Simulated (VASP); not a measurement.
# YCu (Pm-3m) in VASP: a series of runs

The runs below take YCu through single point, relaxation of cell and atoms, with PBEsol.

Everything below comes from runs of VASP 6.6.1. Logs are shortened: lines on timing, memory, paths and dates and some standing lists are left out, and cuts for length are marked.

## 1. The cell of the first run

It takes space group Pm-3m (No. 221, cubic). Conventional cell: a = 3.425 Å, b = 3.425 Å, c = 3.425 Å, α = 90.00°, β = 90.00°, γ = 90.00°. Within 3.9 Å of Y (site symmetry m-3m) lie 8 Cu at 2.97 Å and 6 Y at 3.43 Å. Cu (site symmetry m-3m) has 8 Y at 2.97 Å and 6 Cu at 3.43 Å within 3.9 Å.

## 2. Single point, PBEsol

INCAR reads:

```
PREC = Accurate
ENCUT = 520
EDIFF = 1E-7
ISMEAR = -1
SIGMA = 0.1
LREAL = False
LASPH = True
NELM = 60
ALGO = Normal
ISIF = 2
LWAVE = False
LCHARG = False
GGA = PS
NBANDS = 18
```

KPOINTS reads:

```
regular mesh
0
Gamma
  14 14 14
```

POSCAR reads:

```
YCu
1.0
    3.4252437701      0.0000000000      0.0000000000
    0.0000000000      3.4252437701      0.0000000000
    0.0000000000      0.0000000000      3.4252437701
Y Cu
1 1
Direct
    0.0000000000      0.0000000000      0.0000000000
    0.5000000000      0.5000000000      0.5000000000
```

Potentials or basis: VASP PAW PBE potentials, release 64 (Y_sv, Cu).

Started as:

```console
$ cat potpaw_PBE.64/Y_sv/POTCAR potpaw_PBE.64/Cu/POTCAR > POTCAR
$ mpirun -np 1 vasp_std > vasp.out
```

OUTCAR:

```text
PREC = Accurate
   ENCUT = 520
   EDIFF = 1E-7
   ISMEAR = -1
   LREAL = False
   LASPH = True
   NELM = 60
   ISIF = 2
   GGA = PS

 ion  position               nearest neighbor table
   1  0.000  0.000  0.000-   2 2.97   2 2.97   2 2.97   2 2.97   2 2.97   2 2.97   2 2.97   2 2.97

   2  0.500  0.500  0.500-   1 2.97   1 2.97   1 2.97   1 2.97   1 2.97   1 2.97   1 2.97   1 2.97

  LATTYP: Found a simple cubic cell.
 ALAT       =     3.4252437701

  Lattice vectors:

 A1 = (   3.4252437701,   0.0000000000,   0.0000000000)
 A2 = (   0.0000000000,   3.4252437701,   0.0000000000)
 A3 = (   0.0000000000,   0.0000000000,   3.4252437701)

Analysis of symmetry for initial positions (statically):
=====================================================================
 Subroutine PRICEL returns:
 Original cell was already a primitive cell.

 Routine SETGRP: Setting up the symmetry group for a
 simple cubic supercell.

 Subroutine GETGRP returns: Found 48 space group operations
 (whereof 48 operations were pure point group operations)
 out of a pool of 48 trial point group operations.

The static configuration has the point symmetry O_h .

Analysis of symmetry for dynamics (positions and initial velocities):
=====================================================================
 Subroutine PRICEL returns:
 Original cell was already a primitive cell.

 Routine SETGRP: Setting up the symmetry group for a
 simple cubic supercell.

 Subroutine GETGRP returns: Found 48 space group operations
 (whereof 48 operations were pure point group operations)
 out of a pool of 48 trial point group operations.

The dynamic configuration has the point symmetry O_h .

 Subroutine INISYM returns: Found 48 space group operations
 (whereof 48 operations are pure point group operations),
 and found     1 'primitive' translations

----------------------------------------------------------------------------------------

                                     Primitive cell

[... 73 lines left out ...]
   number of dos      NEDOS =    301   number of ions     NIONS =      2
   total plane-waves  NPLWV =  21952
   dimension x,y,z NGX =    28 NGY =   28 NGZ =   28
   dimension x,y,z NGXF=    56 NGYF=   56 NGZF=   56
   ions per type =               1   1
   NGX,Y,Z   is equivalent  to a cutoff of  13.59, 13.59, 13.59 a.u.
   NGXF,Y,Z  is equivalent  to a cutoff of  27.18, 27.18, 27.18 a.u.
 SYSTEM =  unknown system
   PREC   = accura    normal or accurate (medium, high low for compatibility)
   ISTART =      0    job   : 0-new  1-cont  2-samecut
   ICHARG =      2    charge: 1-file 2-atom 10-const
   ISPIN  =      1    spin polarized calculation?
   LNONCOLLINEAR =      F non collinear calculations
   LSORBIT =      F    spin-orbit coupling
   LASPH  =      T    aspherical Exc in radial PAW
   ENCUT  =  520.0 eV  38.22 Ry    6.18 a.u.   6.37  6.37  6.37*2*pi/ulx,y,z
   NELM   =     60;   NELMIN=  2; NELMDL= -5     # of ELM steps
   EDIFF  = 0.1E-06   stopping-criterion for ELM
   LREAL  =      F    real-space projection
   EDIFFG = 0.1E-05   stopping-criterion for IOM
   NSW    =      0    number of steps for IOM
   IBRION =     -1    ionic relax: 0-MD 1-quasi-New 2-CG
   NFREE  =      0    steps in history (QN), initial steepest desc. (CG)
   ISIF   =      2    stress and relaxation
   ISYM   =      2    0-nonsym 1-usesym 2-fastsym
   POTIM  = 0.5000    time-step for ionic-motion
   TEBEG  =    0.0;   TEEND  =   0.0 temperature during run
   PSTRESS=    0.0 pullay stress
   NELECT =      22.0000    total number of electrons
   NUPDOWN=      -1.0000    fix difference up-down
   EMIN   =  10.00;   EMAX   =-10.00  energy-range for DOS
   EFERMI =   0.00;   METHOD = LEGACY
   ISMEAR =    -1;   SIGMA  =   0.10  broadening in eV -4-tet -1-fermi 0-gaus
   EFERMI_NEDOS =   21; number of points for ismear=-14 and -15
   IALGO  =     38    algorithm
   IMIX   =      4    mixing-type and parameters
     AMIX     =   0.40;   BMIX     =  1.00
     AMIX_MAG =   1.60;   BMIX_MAG =  1.00
  volume/ion in A,a.u.               =      20.09       135.59
  Fermi-wavevector in a.u.,A,eV,Ry     =   1.339237  2.530792 24.402822  1.793557
  Thomas-Fermi vector in A             =   2.467645
   LORBIT       =      0    0 simple, 1 ext, 2 COOP (PROOUT), +10 PAW based schemes
   GGA     = PS    functional components
   LHFCALC =     F    Hartree Fock is set to
   AEXX    =    0.0000 exact exchange contribution
   IVDW    =     0    specifies the selected vdW correction
   LEPSILON=     F    determine dielectric tensor
   LRPA    =     F    only Hartree local field effects (RPA)
 non-spin polarized calculation
  energy-cutoff  :      520.00
  volume of cell :       40.19
 maximum number of plane-waves:      1108
 NGX is ok and might be reduce to    28
   NGX = 13   NGY = 13   NGZ = 13

 number of electron      22.0000000 magnetization

 Free energy of the ion-electron system (eV)
  ---------------------------------------------------
  ext. energy  EPLUGINS =         0.00000000
  ---------------------------------------------------
  free energy    TOTEN  =       -11.59761743 eV

  energy without entropy =      -11.55514733  energy(sigma->0) =      -11.57638238

 E-fermi :   4.8534     XC(G=0): -10.9843

 val. band max:        4.8474076266   @ k =   0.5000   0.5000   0.1429
 cond. band min:       4.8553429149   @ k =   0.5000   0.2857   0.2143
 fundamental gap:      0.0079352883
 Fermi energy:         4.8534442521

 k-point     1 :       0.0000    0.0000    0.0000
  band No.  band energies     occupation
      1     -37.6480      2.00000
      2     -17.4621      2.00000
      3     -17.4621      2.00000
      4     -17.4621      2.00000
      5      -1.7824      2.00000
      6       1.1188      2.00000
[... 481 lines left out ...]
      5       0.4918      2.00000
      6       1.4022      2.00000
[... 10 lines left out ...]
     17      13.0451      0.00000
     18      15.1211      0.00000

 [... further k-points ...]
[... 5 lines left out ...]
  --------------------------------------------------------------------------------------
  -------------------------------------------------------------------------------------
  Total       -0.0097195     -0.0097195     -0.0097195      0.0000000      0.0000000      0.0000000
  in kB       -0.3875094     -0.3875094     -0.3875094      0.0000000      0.0000000      0.0000000
  external PRESSURE =      -0.3875094 kB  Pullay stress =       0.0000000 kB

 VOLUME and BASIS-vectors are now :
 -----------------------------------------------------------------------------
  energy-cutoff  :      520.00
  volume of cell :       40.19
      direct lattice vectors                 reciprocal lattice vectors
     3.425243770  0.000000000  0.000000000     0.291950024  0.000000000  0.000000000
     0.000000000  3.425243770  0.000000000     0.000000000  0.291950024  0.000000000
     0.000000000  0.000000000  3.425243770     0.000000000  0.000000000  0.291950024

 POSITION                                       TOTAL-FORCE (eV/Angst)
 -----------------------------------------------------------------------------------
      0.00000      0.00000      0.00000         0.000000      0.000000      0.000000
      1.71262      1.71262      1.71262         0.000000      0.000000      0.000000
 -----------------------------------------------------------------------------------
    total drift:                                0.000000      0.000000      0.000000

  FREE ENERGIE OF THE ION-ELECTRON SYSTEM (eV)
  ---------------------------------------------------
  free  energy   TOTEN  =       -11.5976174310 eV

  energy  without entropy=      -11.5551473339  energy(sigma->0) =      -11.57638238
```

OSZICAR:

```text
N       E                     dE             d eps       ncg     rms          rms(c)
DAV:   1     0.120589035139E+03    0.12059E+03   -0.11000E+04  4354   0.156E+03
DAV:   2    -0.675254644065E+01   -0.12734E+03   -0.12244E+03  4582   0.313E+02
DAV:   3    -0.129885331038E+02   -0.62360E+01   -0.60824E+01  5906   0.680E+01
DAV:   4    -0.132382973551E+02   -0.24976E+00   -0.24801E+00  6378   0.106E+01
DAV:   5    -0.132457769129E+02   -0.74796E-02   -0.74751E-02  5876   0.161E+00    0.395E+01
DAV:   6    -0.144932677083E+02   -0.12475E+01   -0.35185E+01  4612   0.123E+02    0.147E+01
DAV:   7    -0.116877315401E+02    0.28055E+01   -0.12431E+01  4672   0.555E+01    0.136E+01
DAV:   8    -0.116737534697E+02    0.13978E-01   -0.60489E-01  5890   0.469E+00    0.499E+00
DAV:   9    -0.116456170560E+02    0.28136E-01   -0.44605E-02  6052   0.304E+00    0.420E+00
DAV:  10    -0.116414028607E+02    0.42142E-02   -0.18464E-02  6116   0.184E+00    0.584E+00
DAV:  11    -0.115967836514E+02    0.44619E-01   -0.19460E-01  5840   0.763E+00    0.685E-01
DAV:  12    -0.115978490569E+02   -0.10654E-02   -0.13239E-02  4796   0.851E-01    0.570E-01
DAV:  13    -0.115981580903E+02   -0.30903E-03   -0.33588E-04  6812   0.215E-01    0.733E-01
DAV:  14    -0.115976474532E+02    0.51064E-03   -0.22397E-03  6342   0.544E-01    0.361E-01
DAV:  15    -0.115976430200E+02    0.44332E-05   -0.35245E-04  6318   0.263E-01    0.187E-01
DAV:  16    -0.115976205390E+02    0.22481E-04   -0.37545E-05  6650   0.772E-02    0.769E-02
DAV:  17    -0.115976173433E+02    0.31957E-05   -0.15596E-05  6960   0.230E-02    0.159E-02
DAV:  18    -0.115976174310E+02   -0.87658E-07   -0.98927E-07  5906   0.899E-03
   1 F= -.11597617E+02 E0= -.11576382E+02  d E =-.424701E-01
```

It took 2.2 min on 1 thread of Intel Xeon Platinum 8259CL at 2.50GHz (Skylake/Cascade Lake), shared host; peak memory 0.24 GiB.

Results:

| Property | Result |
| --- | --- |
| Free energy | -11.5976 eV |
| Pressure | 0.0 GPa |
| Band gap on the k mesh | zero (bands 11 and 12 overlap by 2.43 eV) |

Caveat: the PAW data sets were made with another functional, which shifts forces and pressure a little.

## 3. Relaxation of cell and atoms, PBEsol

This run uses another cell than the first one, of 20.68 Å³/atom.

INCAR reads:

```
SYSTEM = YCu
  PREC = Accurate
  ENCUT = 600
  EDIFF = 1E-7
  ISMEAR = -1
  SIGMA = 0.1
  LREAL = .False.
  LASPH = .True.
  NELM = 60
  ALGO = Normal
  ISIF = 3
  LWAVE = .False.
  LCHARG = .False.
  GGA = PS
  IBRION = 2
  NSW = 100
  EDIFFG = -0.002
```

KPOINTS reads:

```
regular mesh
0
Gamma
  14 14 14
  0 0 0
```

POSCAR reads:

```
YCu
1.0
    3.4581153900      0.0000000000      0.0000000000
    0.0000000000      3.4581153900      0.0000000000
    0.0000000000      0.0000000000      3.4581153900
Y Cu
1 1
Direct
    0.0000000000      0.0000000000      0.0000000000
    0.5000000000      0.5000000000      0.5000000000
```

Potentials or basis: VASP PAW PBE potentials, release 64 (Y_sv, Cu).

Started as:

```console
$ cat potpaw_PBE.64/Y_sv/POTCAR potpaw_PBE.64/Cu/POTCAR > POTCAR
$ mpirun -np 1 vasp_std > vasp.out
```

OUTCAR:

```text
SYSTEM = YCu
   PREC = Accurate
   ENCUT = 600
   EDIFF = 1E-7
   ISMEAR = -1
   LREAL = .False.
   LASPH = .True.
   NELM = 60
   ISIF = 3
   GGA = PS
   IBRION = 2
   NSW = 100
   EDIFFG = -0.002

 ion  position               nearest neighbor table
   1  0.000  0.000  0.000-   2 2.99   2 2.99   2 2.99   2 2.99   2 2.99   2 2.99   2 2.99   2 2.99

   2  0.500  0.500  0.500-   1 2.99   1 2.99   1 2.99   1 2.99   1 2.99   1 2.99   1 2.99   1 2.99

  LATTYP: Found a simple cubic cell.
 ALAT       =     3.4581153900

  Lattice vectors:

 A1 = (   3.4581153900,   0.0000000000,   0.0000000000)
 A2 = (   0.0000000000,   3.4581153900,   0.0000000000)
 A3 = (   0.0000000000,   0.0000000000,   3.4581153900)

Analysis of symmetry for initial positions (statically):
=====================================================================
 Subroutine PRICEL returns:
 Original cell was already a primitive cell.

 Routine SETGRP: Setting up the symmetry group for a
 simple cubic supercell.

 Subroutine GETGRP returns: Found 48 space group operations
 (whereof 48 operations were pure point group operations)
 out of a pool of 48 trial point group operations.

The static configuration has the point symmetry O_h .

Analysis of symmetry for dynamics (positions and initial velocities):
=====================================================================
 Subroutine PRICEL returns:
 Original cell was already a primitive cell.

[... 232 lines left out ...]
  ext. energy  EPLUGINS =         0.00000000
  ---------------------------------------------------
  free energy    TOTEN  =       -11.59802347 eV

  energy without entropy =      -11.55553520  energy(sigma->0) =      -11.57677933

 E-fermi :   4.8449     XC(G=0): -10.9789

 val. band max:        4.8386946197   @ k =   0.5000   0.5000   0.1429
 cond. band min:       4.8479107497   @ k =   0.5000   0.2857   0.2143
 fundamental gap:      0.0092161300
 Fermi energy:         4.8449420234

 k-point     1 :       0.0000    0.0000    0.0000
  band No.  band energies     occupation
      1     -37.6593      2.00000
      2     -17.4737      2.00000
      3     -17.4737      2.00000
      4     -17.4737      2.00000
      5      -1.7868      2.00000
      6       1.1145      2.00000
      7       1.1145      2.00000
      8       1.8830      2.00000
      9       1.8830      2.00000
     10       1.8830      2.00000
     11       5.3014      0.02061
     12       5.3014      0.02061
     13       9.7599      0.00000
     14       9.7599      0.00000
[... 401 lines left out ...]
      2     -17.8610      2.00000
      3     -17.6283      2.00000
      4     -17.4202      2.00000
      5       0.4858      2.00000
      6       1.3971      2.00000
      7       1.6910      2.00000
      8       1.7363      2.00000
      9       1.8562      2.00000
     10       1.9763      2.00000
     11       4.0852      1.99900
     12       5.6052      0.00100
     13       6.4461      0.00000
     14       7.4078      0.00000
     15       9.0081      0.00000

 [... further k-points ...]

------------------------ aborting loop because EDIFF is reached ----------------------------------------

  FORCE on cell =-STRESS in cart. coord.  units (eV):
  Direction    XX          YY          ZZ          XY          YZ          ZX
  --------------------------------------------------------------------------------------
  -------------------------------------------------------------------------------------
  Total       -0.0012055     -0.0012055     -0.0012055      0.0000000      0.0000000      0.0000000
  in kB       -0.0480063     -0.0480063     -0.0480063      0.0000000      0.0000000      0.0000000
  external PRESSURE =      -0.0480063 kB  Pullay stress =       0.0000000 kB
[... 17 lines left out ...]
  FREE ENERGIE OF THE ION-ELECTRON SYSTEM (eV)
  ---------------------------------------------------
  free  energy   TOTEN  =       -11.5980234663 eV

  energy  without entropy=      -11.5555351954  energy(sigma->0) =      -11.57677933

 reached required accuracy - stopping structural energy minimisation
```

OSZICAR:

```text
N       E                     dE             d eps       ncg     rms          rms(c)
DAV:   1     0.127111258505E+03    0.12711E+03   -0.12132E+04  3616   0.207E+03
DAV:   2    -0.675809180706E+01   -0.13387E+03   -0.13065E+03  3852   0.363E+02
[... 37 lines left out ...]
DAV:   6    -0.115979800061E+02   -0.54782E-04   -0.47686E-04  5706   0.253E-01    0.125E-01
DAV:   7    -0.115980239250E+02   -0.43919E-04   -0.26406E-04  6050   0.157E-01    0.337E-02
DAV:   8    -0.115980245917E+02   -0.66670E-06   -0.23731E-05  5681   0.520E-02    0.974E-03
DAV:   9    -0.115980237283E+02    0.86340E-06   -0.17844E-06  5566   0.244E-02    0.634E-03
DAV:  10    -0.115980234607E+02    0.26763E-06   -0.98751E-07  5381   0.116E-02    0.241E-03
DAV:  11    -0.115980234663E+02   -0.56452E-08   -0.47032E-08  1902   0.248E-03
   3 F= -.11598023E+02 E0= -.11576779E+02  d E =-.724024E-02
```

CONTCAR:

```text
YCu
   1.00000000000000
     3.4265469304068166    0.0000000000000000    0.0000000000000000
     0.0000000000000000    3.4265469304068166   -0.0000000000000000
     0.0000000000000000   -0.0000000000000000    3.4265469304068166
  Y               Cu
     1     1
Direct
     0.0000000000000000    0.0000000000000000    0.0000000000000000
     0.5000000000000000    0.5000000000000000    0.5000000000000000

  0.00000000E+00  0.00000000E+00  0.00000000E+00
  0.00000000E+00  0.00000000E+00  0.00000000E+00
```

Run time: 4.8 min. Hardware: 1 thread of Intel Xeon Platinum 8259CL at 2.50GHz (Skylake/Cascade Lake), shared host; peak memory 0.26 GiB.

Results:

```
Free energy                           : -11.5980 eV
Relaxed volume                        : 20.12 Å³/atom
Relaxed cell                          : a = 3.427 Å, b = 3.427 Å, c = 3.427 Å, α = 90.00°, β = 90.00°, γ = 90.00°
Space group after relaxing (to 0.1 Å) : Pm-3m (No. 221)
Energy gained by relaxing             : 3.6 meV/atom
Ionic steps                           : 3
Pressure after relaxing               : 0.0 GPa
Band gap on the k mesh                : zero (bands 11 and 12 overlap by 2.42 eV)
```

The path:
```csv
step,energy change (eV),largest force (eV/Å),pressure (GPa),volume (Å³)
1,0.0000,0.0000,-2.04,41.35
2,-0.0061,0.0000,0.83,39.80
3,-0.0072,0.0000,0.00,40.23
```

Final structure:
```xyz
2
Lattice="3.4265 0.0000 0.0000 0.0000 3.4265 0.0000 0.0000 0.0000 3.4265" Properties=species:S:1:pos:R:3 pbc="T T T"
Y     0.0000    0.0000    0.0000
Cu    1.7133    1.7133    1.7133
```

Levels at points of the mesh, in eV from the Fermi level:
| k point | band 8 | band 9 | band 10 | band 11 | band 12 | band 13 | band 14 | band 15 |
| --- | --- | --- | --- | --- | --- | --- | --- | --- |
| (0.00, 0.00, 0.00) | -2.96 | -2.96 | -2.96 | 0.46 | 0.46 | 4.91 | 4.91 | 4.91 |
| (0.50, 0.00, 0.00) | -3.01 | -3.01 | -2.88 | -2.09 | 0.32 | 1.79 | 1.79 | 4.89 |
| (0.50, 0.50, 0.00) | -3.25 | -2.66 | -2.11 | 0.67 | 0.67 | 0.91 | 3.48 | 3.48 |
| (0.50, 0.50, 0.50) | -2.65 | -2.65 | -1.75 | -1.75 | -1.75 | 1.68 | 6.42 | 6.42 |

Caveat: the PAW data sets were made with another functional, which shifts forces and pressure a little.
